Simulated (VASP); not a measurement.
# BeCo (Cmmm) in VASP: single point with PBEsol

Aim: the single point of BeCo with PBEsol.

Everything below comes from runs of VASP 6.6.1. Logs are shortened: lines on timing, memory, paths and dates and some standing lists are left out, and cuts for length are marked.

### 1 The cell of the first run

It takes space group Cmmm (No. 65, orthorhombic). Conventional cell: a = 3.649 Å, b = 3.722 Å, c = 2.606 Å, α = 90.00°, β = 90.00°, γ = 90.00°. Be (site symmetry mmm) has 8 Co at 2.24 to 2.27 Å and 6 Be at 2.61 Å within 3.0 Å. Co (site symmetry mmm) has 8 Be at 2.24 to 2.27 Å and 6 Co at 2.61 Å within 3.0 Å.

### 2 Single point, PBEsol, collinear spin, ferromagnetic start (strain -0.0200 x Voigt [0, 0, 0, 0, 0, 1])

Input file INCAR:

```
SYSTEM = BeCo
  ALGO = Normal
  EDIFF = 1E-6
  ENCUT = 520
  GGA = PS
  ISIF = 2
  ISMEAR = 0
  ISPIN = 2
  LASPH = .True.
  LCHARG = .False.
  LMAXMIX = 4
  LORBIT = 11
  LREAL = .False.
  LWAVE = .False.
  MAGMOM = 0 0.49
  NBANDS = 16
  NELM = 150
  PREC = Accurate
  SIGMA = 0.15
```

Input file KPOINTS:

```
k-points
0
Gamma
  18 18 18
  0 0 0
```

Input file POSCAR:

```
BeCo
1.0
    2.6060000000     -0.0260600000      0.0000000000
   -0.0260600000      2.6060000000      0.0000000000
    0.0000000000      0.0000000000      2.6060000000
Be Co
1 1
Direct
    0.0000000000      0.0000000000      0.0000000000
    0.5000000000      0.5000000000      0.5000000000
```

Potentials or basis: VASP PAW PBE potentials, release 64 (Be, Co).

Started as:

```console
$ cat potpaw_PBE.64/Be/POTCAR potpaw_PBE.64/Co/POTCAR > POTCAR
$ mpirun -np 1 vasp_std > vasp.out
```

OUTCAR:

```text
SYSTEM = BeCo
   EDIFF = 1E-6
   ENCUT = 520
   GGA = PS
   ISIF = 2
   ISMEAR = 0
   ISPIN = 2
   LASPH = .True.
   LORBIT = 11
   LREAL = .False.
   NELM = 150
   PREC = Accurate

 ion  position               nearest neighbor table
   1  0.000  0.000  0.000-   2 2.24   2 2.24   2 2.24   2 2.24   2 2.27   2 2.27   2 2.27   2 2.27

   2  0.500  0.500  0.500-   1 2.24   1 2.24   1 2.24   1 2.24   1 2.27   1 2.27   1 2.27   1 2.27

  LATTYP: Found a base centered orthorhombic cell.
 ALAT       =     3.6485861381
 B/A-ratio  =     1.0202020202
 C/A-ratio  =     0.7142492739

  Lattice vectors:

 A1 = (   2.6060000000,  -0.0260600000,   0.0000000000)
 A2 = (  -0.0260600000,   2.6060000000,   0.0000000000)
 A3 = (   0.0000000000,   0.0000000000,   2.6060000000)

Analysis of symmetry for initial positions (statically):
=====================================================================
 Subroutine PRICEL returns:
 Original cell was already a primitive cell.

 Routine SETGRP: Setting up the symmetry group for a
 base centered orthorhombic supercell.

 Subroutine GETGRP returns: Found  8 space group operations
 (whereof  8 operations were pure point group operations)
 out of a pool of  8 trial point group operations.

The static configuration has the point symmetry D_2h.

Analysis of symmetry for dynamics (positions and initial velocities):
=====================================================================
 Subroutine PRICEL returns:
 Original cell was already a primitive cell.

 Routine SETGRP: Setting up the symmetry group for a
 base centered orthorhombic supercell.

 Subroutine GETGRP returns: Found  8 space group operations
 (whereof  8 operations were pure point group operations)
 out of a pool of  8 trial point group operations.

The dynamic configuration has the point symmetry D_2h.

Analysis of structural, dynamic, and magnetic symmetry:
=====================================================================
 Subroutine PRICEL returns:
 Original cell was already a primitive cell.

 Routine SETGRP: Setting up the symmetry group for a
 base centered orthorhombic supercell.

 Subroutine GETGRP returns: Found  8 space group operations
 (whereof  8 operations were pure point group operations)
 out of a pool of  8 trial point group operations.

The overall configuration has the point symmetry D_2h.

 Subroutine INISYM returns: Found  8 space group operations
 (whereof  8 operations are pure point group operations),
 and found     1 'primitive' translations

----------------------------------------------------------------------------------------

                                     Primitive cell

[... 112 lines left out ...]
  Fermi-wavevector in a.u.,A,eV,Ry     =   1.397159  2.640247 26.559292  1.952053
  Thomas-Fermi vector in A             =   2.520442
   LORBIT       =     11    0 simple, 1 ext, 2 COOP (PROOUT), +10 PAW based schemes
   GGA     = PS    functional components
   LHFCALC =     F    Hartree Fock is set to
   AEXX    =    0.0000 exact exchange contribution
   IVDW    =     0    specifies the selected vdW correction
   LEPSILON=     F    determine dielectric tensor
   LRPA    =     F    only Hartree local field effects (RPA)
 spin polarized calculation
 Gauss-broadening in eV      SIGMA  =   0.15
  energy-cutoff  :      520.00
  volume of cell :       17.70
 maximum number of plane-waves:       488
   NGX =  9   NGY =  9   NGZ =  9

 number of electron      10.9999999 magnetization       0.3774575

 Free energy of the ion-electron system (eV)
  ---------------------------------------------------
  ext. energy  EPLUGINS =         0.00000000
  ---------------------------------------------------
  free energy    TOTEN  =       -12.37127855 eV

  energy without entropy =      -12.34996992  energy(sigma->0) =      -12.36062423

 E-fermi :   8.6449     XC(G=0): -12.6026

 val. band max:        8.6441124576   @ k =   0.0000   0.0000   0.1111
 cond. band min:       8.6462829776   @ k =   0.1667   0.0556   0.3333
 fundamental gap:      0.0021705200
 Fermi energy:         8.6448952882

 spin component 1

 k-point     1 :       0.0000    0.0000    0.0000
  band No.  band energies     occupation
      1      -0.8566      1.00000
      2       5.8627      1.00000
      3       5.8654      1.00000
      4       8.3817      0.99346
      5       8.3898      0.99191
      6       8.4006      0.98936
[... 435 lines left out ...]
      5       7.8611      1.00000
      6       8.3996      0.98962
[... 8 lines left out ...]
     15      35.2936      0.00000
     16      36.5894      0.00000

 [... further k-points ...]

 spin component 2

 k-point     1 :       0.0000    0.0000    0.0000
  band No.  band energies     occupation
      1      -0.8503      1.00000
      2       6.1366      1.00000
      3       6.1395      1.00000
      4       8.8265      0.04342
      5       8.8474      0.02810
      6       8.8730      0.01575
[... 435 lines left out ...]
      5       8.2867      0.99963
      6       8.8569      0.02283
[... 8 lines left out ...]
     15      35.3304      0.00000
     16      36.6294      0.00000

 [... further k-points ...]
[... 5 lines left out ...]
  --------------------------------------------------------------------------------------
  -------------------------------------------------------------------------------------
  Total       -0.9834329     -0.9834329     -0.9782911      0.3172223      0.0000000      0.0000000
  in kB      -89.0380196    -89.0380196    -88.5724996     28.7206638      0.0000000      0.0000000
  external PRESSURE =     -88.8828463 kB  Pullay stress =       0.0000000 kB

 VOLUME and BASIS-vectors are now :
 -----------------------------------------------------------------------------
  energy-cutoff  :      520.00
  volume of cell :       17.70
      direct lattice vectors                 reciprocal lattice vectors
     2.606000000 -0.026060000  0.000000000     0.383768231  0.003837682  0.000000000
    -0.026060000  2.606000000  0.000000000     0.003837682  0.383768231  0.000000000
     0.000000000  0.000000000  2.606000000     0.000000000  0.000000000  0.383729854

 POSITION                                       TOTAL-FORCE (eV/Angst)
 -----------------------------------------------------------------------------------
      0.00000      0.00000      0.00000         0.000000      0.000000      0.000000
      1.28997      1.28997      1.30300        -0.000000      0.000000      0.000000
 -----------------------------------------------------------------------------------
    total drift:                               -0.000000      0.000000     -0.000000

  FREE ENERGIE OF THE ION-ELECTRON SYSTEM (eV)
  ---------------------------------------------------
  free  energy   TOTEN  =       -12.3712785473 eV

  energy  without entropy=      -12.3499699221  energy(sigma->0) =      -12.36062423

 total charge

# of ion       s       p       d       tot
------------------------------------------
    1        0.452   0.716   0.000   1.168
    2        0.476   0.561   7.418   8.455
--------------------------------------------------
tot          0.928   1.277   7.418   9.623

 magnetization (x)

# of ion       s       p       d       tot
------------------------------------------
    1       -0.005  -0.017   0.000  -0.022
    2        0.000   0.001   0.401   0.402
--------------------------------------------------
tot         -0.005  -0.016   0.401   0.380
```

stdout:

```text
POSCAR found type information on POSCAR BeCo
 POSCAR found :  2 types and       2 ions
 scaLAPACK will be used
 -----------------------------------------------------------------------------
|                                                                             |
|                                                                             |
|     You enforced a specific xc type in the INCAR file but a different       |
|     I HOPE YOU KNOW WHAT YOU ARE DOING!                                     |
|                                                                             |
 -----------------------------------------------------------------------------

 LDA part: xc-table for (Slater+PW92), standard interpolation
 POSCAR, INCAR and KPOINTS ok, starting setup
 FFT: planning ... GRIDC
 FFT: planning ... GRID_SOFT
 FFT: planning ... GRID
 WAVECAR not read
 entering main loop
```

Run time: 12 min. Hardware: 1 thread of Intel Xeon 8259CL, shared host; peak memory 0.47 GiB.

What came out:

```
Free energy                                           : -12.3713 eV
Pressure                                              : -8.9 GPa
Net moment                                            : 0.38 μB per cell
Site moments                                          : Be -0.02; Co +0.40 μB
Valence electrons inside the program's atomic spheres : Be 1.17; Co 8.46
```

Stress tensor (GPa, compression positive):
```
-8.90  2.87  0.00
 2.87 -8.90  0.00
 0.00  0.00 -8.86
```

Levels at points of the mesh, in eV from the Fermi level:
Spin up:
```csv
k point,band 4,band 5,band 6,band 7,band 8,band 9
"(0.00, 0.00, 0.00)",-0.26,-0.26,-0.24,7.60,7.67,7.75
"(0.50, 0.00, 0.00)",-1.42,-1.41,-0.16,1.21,12.41,12.42
"(0.50, 0.50, 0.00)",-1.11,-0.99,-0.97,0.43,6.20,7.07
"(0.00, 0.00, 0.50)",-1.46,-1.37,-0.16,1.21,12.41,12.43
"(0.50, 0.00, 0.50)",-1.28,-0.98,-0.97,0.43,6.26,7.01
"(0.50, 0.50, 0.50)",0.48,0.48,6.42,6.60,6.84,7.05
```
Spin down:
```
           k point  band 1  band 2  band 3  band 4  band 5  band 6  band 7  band 8  band 9  band 10
(0.00, 0.00, 0.00)   -9.50   -2.51   -2.51    0.18    0.20    0.23    7.58    7.65    7.73    15.22
(0.50, 0.00, 0.00)   -5.89   -4.12   -2.01   -1.02   -1.02    0.31    1.53   12.43   12.44    15.34
(0.50, 0.50, 0.00)   -4.01   -2.15   -1.45   -1.13   -0.55   -0.54    0.80    6.38    7.27    12.45
(0.00, 0.00, 0.50)   -5.89   -4.12   -2.01   -1.08   -0.97    0.30    1.53   12.43   12.46    15.37
(0.50, 0.00, 0.50)   -4.01   -2.15   -1.29   -1.29   -0.55   -0.54    0.80    6.43    7.21    12.44
(0.50, 0.50, 0.50)   -3.72   -3.69   -3.66    0.84    0.84    6.46    6.65    6.89    7.25     7.36
```

Caveat: the cell differs from its parent crystal (strain -0.0200 x Voigt [0, 0, 0, 0, 0, 1]); the cell stands under tension; the PAW data sets were made with another functional, which shifts forces and pressure a little.
